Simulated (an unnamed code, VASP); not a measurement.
# TaS2 in two plane-wave programs, part 2 of 2

Wanted: the spread between two codes on one cell, functional and k mesh. Of the first pair: The two relaxations start from unlike cells of this crystal (the structure described is the unnamed code's start), so only their ends are compared.

VASP 6.6.1 and the unnamed code.

So far: Starting point; VASP: relaxation of cell and atoms, BLYP with D3(BJ); the unnamed code: relaxation of cell and atoms, BLYP with D3(BJ); Side by side.

### Step 5. VASP: relaxation of cell and atoms, PBE with D4

Level of this step: PBE with D4; plane waves and PAW (Ta_pv, S) (VASP).

The relaxed volume is the usual yardstick between codes: in a stiff, nearly cubic crystal its relative difference is about their pressure difference at one cell divided by the bulk modulus.

File INCAR:

```
SYSTEM = TaS2
PREC = Accurate
ENCUT = 500
EDIFF = 1E-07
NELM = 120
ISMEAR = 0
SIGMA = 0.1
LREAL = .FALSE.
ALGO = Normal
GGA = PE
IVDW = 13
NBANDS = 17
LASPH = .TRUE.
LORBIT = 11
LWAVE = .FALSE.
LCHARG = .FALSE.
ISIF = 3
IBRION = 2
NSW = 80
EDIFFG = -0.005
GGA_COMPAT = .FALSE.
NELMIN = 4
KPAR = 2
```

File POSCAR:

```
TaS2
1.0
    3.3500000000      0.0000000000      0.0000000000
   -1.6750000000      2.9011850000      0.0000000000
    0.0000000000      0.0000000000      5.8600000000
Ta S
1 2
Direct
    0.0000000000      0.0000000000      0.0000000000
    0.3333332759      0.6666665518      0.2500000000
    0.6666667241      0.3333334482      0.7500000000
```

File KPOINTS:

```
Automatic mesh
0
Gamma
12 12 6
0 0 0
```

The projector-augmented-wave data sets are Ta_pv and S (PBE family, release 64).

On the command line:

```bash
mpirun -np 2 vasp_std
```

Numbers of over 12 decimals in the logs are rounded to 6 here.

Log:

```text
[banner, memory and clock lines left out]
running    2 mpi-ranks, on    1 nodes
[...]
LDA part: xc-table for (Slater+PW92), standard interpolation
 POSCAR, INCAR and KPOINTS ok, starting setup
[...]
entering main loop
       N       E                     dE             d eps       ncg     rms          rms(c)
DAV:   1     0.150532421807E+03    0.15053E+03   -0.11394E+04  3400   0.118E+03
DAV:   2    -0.181996223928E+02   -0.16873E+03   -0.16603E+03  4455   0.299E+02
DAV:   3    -0.244735909324E+02   -0.62740E+01   -0.62046E+01  4531   0.554E+01
DAV:   4    -0.245453040596E+02   -0.71713E-01   -0.71671E-01  4595   0.642E+00
[...]
DAV:  13    -0.230220587829E+02   -0.15950E-05   -0.77633E-06  4237   0.191E-02    0.729E-03
DAV:  14    -0.230220589986E+02   -0.21571E-06   -0.85972E-07  4055   0.624E-03    0.195E-03
DAV:  15    -0.230220590396E+02   -0.40944E-07   -0.63117E-08  3100   0.180E-03
   1 F= -.24020619E+02 E0= -.24016463E+02  d E =-.240206E+02
[... from here on, the cycles between the ionic steps are left out ...]
   2 F= -.23869559E+02 E0= -.23865636E+02  d E =0.151060E+00
   3 F= -.24095799E+02 E0= -.24091913E+02  d E =-.751793E-01
  12 F= -.24109574E+02 E0= -.24105941E+02  d E =-.123853E-02
  13 F= -.24110501E+02 E0= -.24106846E+02  d E =-.216561E-02
  14 F= -.24110322E+02 E0= -.24106622E+02  d E =-.198660E-02
  15 F= -.24110756E+02 E0= -.24107081E+02  d E =-.242081E-02
  16 F= -.24110851E+02 E0= -.24107183E+02  d E =-.947551E-04
  17 F= -.24110878E+02 E0= -.24107217E+02  d E =-.122404E-03
  18 F= -.24110900E+02 E0= -.24107243E+02  d E =-.215123E-04
  19 F= -.24110912E+02 E0= -.24107265E+02  d E =-.331057E-04
  20 F= -.24110912E+02 E0= -.24107264E+02  d E =-.330878E-04
  21 F= -.24110912E+02 E0= -.24107266E+02  d E =-.547696E-06
 trial-energy change:   -0.000001  1 .order   -0.000002   -0.000003   -0.000001
 step:   0.7432(harm=  0.7432)  dis= 0.00029  next Energy=   -24.110914 (dE=-0.239E-05)
 reached required accuracy - stopping structural energy minimisation
```

Hardware: 2 MPI ranks of AMD EPYC 9R14 (Zen 4), shared host.

From OUTCAR (step 5):

```text
  Edisp (eV):   -0.99775

  Total      -0.00187    -0.00187    -0.00549     0.00000     0.00000     0.00000
  in kB      -0.05265    -0.05265    -0.15430     0.00000     0.00000     0.00000
  external pressure =       -0.09 kB  Pullay stress =        0.00 kB

 POSITION                                       TOTAL-FORCE (eV/Angst)
 -----------------------------------------------------------------------------------
      0.00000      0.00000      0.00000         0.000000     -0.000000     -0.000000
      0.00000      1.92891      1.54257        -0.000000     -0.000000      0.004312
      1.67049      0.96446      4.35581         0.000000      0.000000     -0.004312
 -----------------------------------------------------------------------------------
    total drift:                                0.000000      0.000000     -0.000000

  FREE ENERGIE OF THE ION-ELECTRON SYSTEM (eV)
  ---------------------------------------------------
  free  energy   TOTEN  =       -24.1109120931 eV

  energy  without entropy=      -24.1036199217  energy(sigma->0) =      -24.10726601

[... 2 parts as in an earlier step ...]

[... 2 further parts left out ...]
[key lines of the parts left out:]
E-fermi :   5.6495
```

### Step 6. The unnamed code: relaxation of cell and atoms, PBE with D4

The same cell, functional, mesh and smearing now go to the unnamed code, which takes its cutoff from its data sets.

The cell is taken from a series of runs on this material, whose earlier steps may have relaxed, scaled, displaced or heated it; both programs get it as it stands.

File input.yaml:

```yaml
crystal:
  lattice:
    - [3.35, 0.0, 0.0]
    - [-1.675, 2.9011851027, 0.0]
    - [0.0, 0.0, 5.86]
  atoms:
    - { symbol: Ta, position: [0.0, 0.0, 0.0] }
    - { symbol: S, position: [0.3333333333, 0.6666666667, 0.25] }
    - { symbol: S, position: [0.6666666667, 0.3333333333, 0.75] }
kpoints:
  mp_grid: { grid: [12, 12, 6] }
hamiltonian:
  xc: pbe
  dispersion: d4
scf:
  occupations: { method: gaussian, width: 0.1 }
output:
  forces: true
  stress: true
  eigenvalues: true
relax:
  adjacent_minimum: "off"
  f_tol: 0.005
  max_steps: 60
  cell: { stress_tol: 0.03 }
```

On the command line:

```bash
dft run input.yaml --threads 4 --pin off --max-ram 8192MiB --backend cpu --events-out ev --progress --plain --runs-dir out
```

Log:

```text
[...]
Crystal: 3 atoms, lattice volume = 56.953 Å³
Basis set: ecut = 420 eV, 1135 PW (Γ), exchange–correlation on 48×48×80 points (8 copies of the dense FFT grid, shifted against one another)
Bands: 17, of which v1, the nominal top of the filled ones, is band 13 counted from 1 (12 counted from 0)
Symmetry: 12 space group operations
[...]
k-points: 100 of 864
[...]
--- Relaxed structure (5 steps of the walk, 5 accepted, 1 SCFs on fresh bases) ---
[...]
cell:  # Å, volume = 57.0078 Å³
    - [3.341627, 0, 1.295448774458661e-18]
    - [-1.670814, 2.893934, -6.47724387229332e-19]
    - [2.2660686024772507e-18, 0.0, 5.895057]
  atoms:
    - { symbol: Ta, position: [0, 0, 0] }
    - { symbol: S, position: [0.333333, 0.666667, 0.261621] }
    - { symbol: S, position: [0.666667, 0.333333, 0.738379] }
[key lines of the parts left out:]
SCF converged after 6 iterations
Free energy (F): -11740.450759 eV
Fermi energy:    10.672239 eV
P = ⅓ Tr σ = -0.0013 GPa (-0.013 kbar)
```

Run time: 15 s. Hardware: 4 threads of Arm Neoverse N1, shared host; peak memory 0.42 GiB.

### Step 7. Comparison

What differs besides the data sets and the points named for the pairs above, as far as they apply: the data sets hold 25 valence electrons in the unnamed code (on its default PAW (the set named soft_2) files) and 23 in VASP. Total energies have different zeros and are not compared.

The two programs side by side:

```csv
quantity,unnamed code,VASP,difference
volume (Å³),57.01,57.02,-0.02 %
"edge a after relaxation, in the typed setting (Å)",3.342,3.341,+0.02 %
"edge c after relaxation, in the typed setting (Å)",5.895,5.898,-0.06 %
```

### Step 8. The unnamed code: relaxation of cell and atoms, BLYP

The relaxed volume is the usual yardstick between codes: in a stiff, nearly cubic crystal its relative difference is about their pressure difference at one cell divided by the bulk modulus.

The two relaxations start from unlike cells of this crystal, so only their ends are compared.

input.yaml, as its differences from that of step 6:

```diff
@@ -12,4 +12,3 @@
 hamiltonian:
-  xc: pbe
-  dispersion: d4
+  xc: blyp
 scf:
```

Log:

```text
[...]
Crystal: 3 atoms, lattice volume = 56.953 Å³
Basis set: ecut = 420 eV, 1135 PW (Γ), exchange–correlation on 48×48×80 points (8 copies of the dense FFT grid, shifted against one another)
Bands: 17, of which v1, the nominal top of the filled ones, is band 13 counted from 1 (12 counted from 0)
Symmetry: 12 space group operations
[...]
k-points: 100 of 864
[...]
--- Relaxed structure (27 steps of the walk, 27 accepted, 4 SCFs on fresh bases) ---
[...]
cell:  # Å, volume = 100.0546 Å³
    - [3.473787, 0, 2.4947376897617037e-16]
    - [-1.736894, 3.008388, -1.247368844880853e-16]
    - [4.36392921252174e-16, 0, 9.574143]
  atoms:
    - { symbol: Ta, position: [0, 0, 1.110104613466387e-19] }
    - { symbol: S, position: [0.333333, 0.666667, 0.157971] }
    - { symbol: S, position: [0.666667, 0.333333, 0.842029] }
[key lines of the parts left out:]
SCF converged after 7 iterations
Free energy (F): -11772.570181 eV
Fermi energy:    4.292816 eV
P = ⅓ Tr σ = 0.0065 GPa (0.065 kbar)
```

The job ended after 1.8 min (4 threads of Arm Neoverse N1, shared host; peak memory 0.49 GiB).

### Step 9. VASP: relaxation of cell and atoms, BLYP

Its own start cell and the same functional (in two slightly different forms), mesh and smearing now go to VASP, with its own data sets.

INCAR, as its differences from that of step 5:

```diff
@@ -9,4 +9,7 @@
 ALGO = Normal
-GGA = PE
-IVDW = 13
+GGA = B5
+ALDAX = 1
+AGGAX = 1
+AGGAC = 1
+ALDAC = 0
 NBANDS = 17
```

File POSCAR:

```
TaS2
1.0
    3.4750532822      0.0000000000      0.0000000000
   -1.7375266411      3.0094843082      0.0000000000
    0.0000000000      0.0000000000      7.5332658870
Ta S
1 2
Direct
    0.0000000000      0.0000000000      0.0000000000
    0.3333332759      0.6666665518      0.2010141838
    0.6666667241      0.3333334482      0.7989858162
```

KPOINTS is that of step 5.

On the command line:

```bash
mpirun -np 2 vasp_std
```

Log:

```text
[banner, memory and clock lines left out]
running    2 mpi-ranks, on    1 nodes
[...]
[... a notice as in an earlier step ...]

 LDA part: xc-table for (Slater(with rela. corr.)+VWN5), standard interpolation
 POSCAR, INCAR and KPOINTS ok, starting setup
[...]
entering main loop
       N       E                     dE             d eps       ncg     rms          rms(c)
DAV:   1     0.151355686251E+03    0.15136E+03   -0.11039E+04  3464   0.113E+03
DAV:   2    -0.151373943395E+02   -0.16649E+03   -0.16380E+03  4448   0.277E+02
DAV:   3    -0.228792680803E+02   -0.77419E+01   -0.77095E+01  4574   0.587E+01
DAV:   4    -0.229922524699E+02   -0.11298E+00   -0.11277E+00  4708   0.760E+00
[...]
DAV:  13    -0.208288360490E+02    0.32855E-05   -0.13276E-05  4548   0.198E-02    0.166E-02
DAV:  14    -0.208288356340E+02    0.41496E-06   -0.14776E-06  4173   0.794E-03    0.161E-03
DAV:  15    -0.208288355659E+02    0.68099E-07   -0.25124E-07  3574   0.271E-03
   1 F= -.20828836E+02 E0= -.20824238E+02  d E =-.208288E+02
[... from here on, the cycles between the ionic steps are left out ...]
   2 F= -.20828854E+02 E0= -.20824249E+02  d E =-.180780E-04
   3 F= -.20828857E+02 E0= -.20824249E+02  d E =-.214679E-04
  21 F= -.20830479E+02 E0= -.20825881E+02  d E =-.121047E-03
  22 F= -.20830735E+02 E0= -.20826138E+02  d E =-.377353E-03
  23 F= -.20830842E+02 E0= -.20826254E+02  d E =-.484512E-03
  24 F= -.20830859E+02 E0= -.20826268E+02  d E =-.501223E-03
  25 F= -.20830860E+02 E0= -.20826269E+02  d E =-.502261E-03
  26 F= -.20830870E+02 E0= -.20826275E+02  d E =-.104164E-04
  27 F= -.20830883E+02 E0= -.20826276E+02  d E =-.226837E-04
  28 F= -.20830881E+02 E0= -.20826272E+02  d E =-.211676E-04
  29 F= -.20830882E+02 E0= -.20826272E+02  d E =-.971426E-06
 trial-energy change:   -0.000001  1 .order   -0.000003   -0.000005   -0.000001
 step:   0.4696(harm=  0.4696)  dis= 0.00081  next Energy=   -20.830885 (dE=-0.344E-05)
 reached required accuracy - stopping structural energy minimisation
```

Hardware: 2 MPI ranks of AMD EPYC 9R14 (Zen 4), shared host.

Parts of OUTCAR (step 9):

```text
  Total       -0.0075934     -0.0075934     -0.0064406     -0.0000000      0.0000000      0.0000000
  in kB       -0.1418441     -0.1418441     -0.1203096     -0.0000000      0.0000000      0.0000000
  external PRESSURE =      -0.1346659 kB  Pullay stress =       0.0000000 kB

 POSITION                                       TOTAL-FORCE (eV/Angst)
 -----------------------------------------------------------------------------------
      0.00000      0.00000      0.00000         0.000000      0.000000      0.000000
      0.00000      2.00642      1.51450        -0.000000      0.000000     -0.002128
      1.73761      1.00321      6.68600         0.000000     -0.000000      0.002128
 -----------------------------------------------------------------------------------
    total drift:                               -0.000000      0.000000      0.000000

  FREE ENERGIE OF THE ION-ELECTRON SYSTEM (eV)
  ---------------------------------------------------
  free  energy   TOTEN  =       -20.8308821796 eV

  energy  without entropy=      -20.8216609612  energy(sigma->0) =      -20.82627157

[... 2 parts as in an earlier step ...]

[... 2 further parts left out ...]
[key lines of the parts left out:]
E-fermi :   2.4938
```

After so large a change of volume the plane waves of the start cell no longer fit, so the final stress carries a basis-set error.

### Step 10. Comparison

What differs besides the data sets and the points named for the pairs above, as far as they apply: the data sets hold 25 valence electrons in the unnamed code (on its default PAW (the set named soft_2) files) and 23 in VASP. Total energies have different zeros and are not compared.

Both answers:

```csv
quantity,unnamed code,VASP,difference
volume (Å³),100.05,85.77,+16.65 %
"edge a after relaxation, in the typed setting (Å)",3.474,3.475,-0.04 %
"edge c after relaxation, in the typed setting (Å)",9.574,8.200,+16.75 %
```

### Step 11. Results

| Property | Result |
| --- | --- |
| difference in volume (relaxation of cell and atoms, BLYP with D3(BJ)) | -0.17 % |
| difference in edge c after relaxation, in the typed setting (relaxation of cell and atoms, PBE with D4) | -0.056 % |
| difference in edge c after relaxation, in the typed setting (relaxation of cell and atoms, BLYP) | 17 % |

In words: The difference in edge c after relaxation, in the typed setting is 17 % (relaxation of cell and atoms, BLYP), beyond the 1.2 % picked in this series as the mark of a large difference, as far as the stopping tolerances let one tell. The data sets hold unlike numbers of valence electrons (25 in the unnamed code and 23 in VASP), so part of the differences may come from the potentials. The two walks of the relaxation of cell and atoms, BLYP pair probably ended in different structures or states, so their differences don't measure the programs' agreement. What causes the difference of the relaxation of cell and atoms, BLYP pair stays open here. 2 further pairs of this series are not shown here. How closely two codes agree says nothing of how well the functional describes the real material.

[Lines on the potential files, build, host, timing and source positions are cut from VASP's logs without a mark.]

[Logs are printed without paths, hosts, clocks, repeated set-up lines and the standing remarks that a program may print on its own settings, such as how far it seeks lower states.]

[Hosts, paths, dates, database ids (printed as entryN), source tags and the programs' standing remarks are cut or masked in the printed files.]

[VASP runs that did not converge can be left out without a line of their own.]
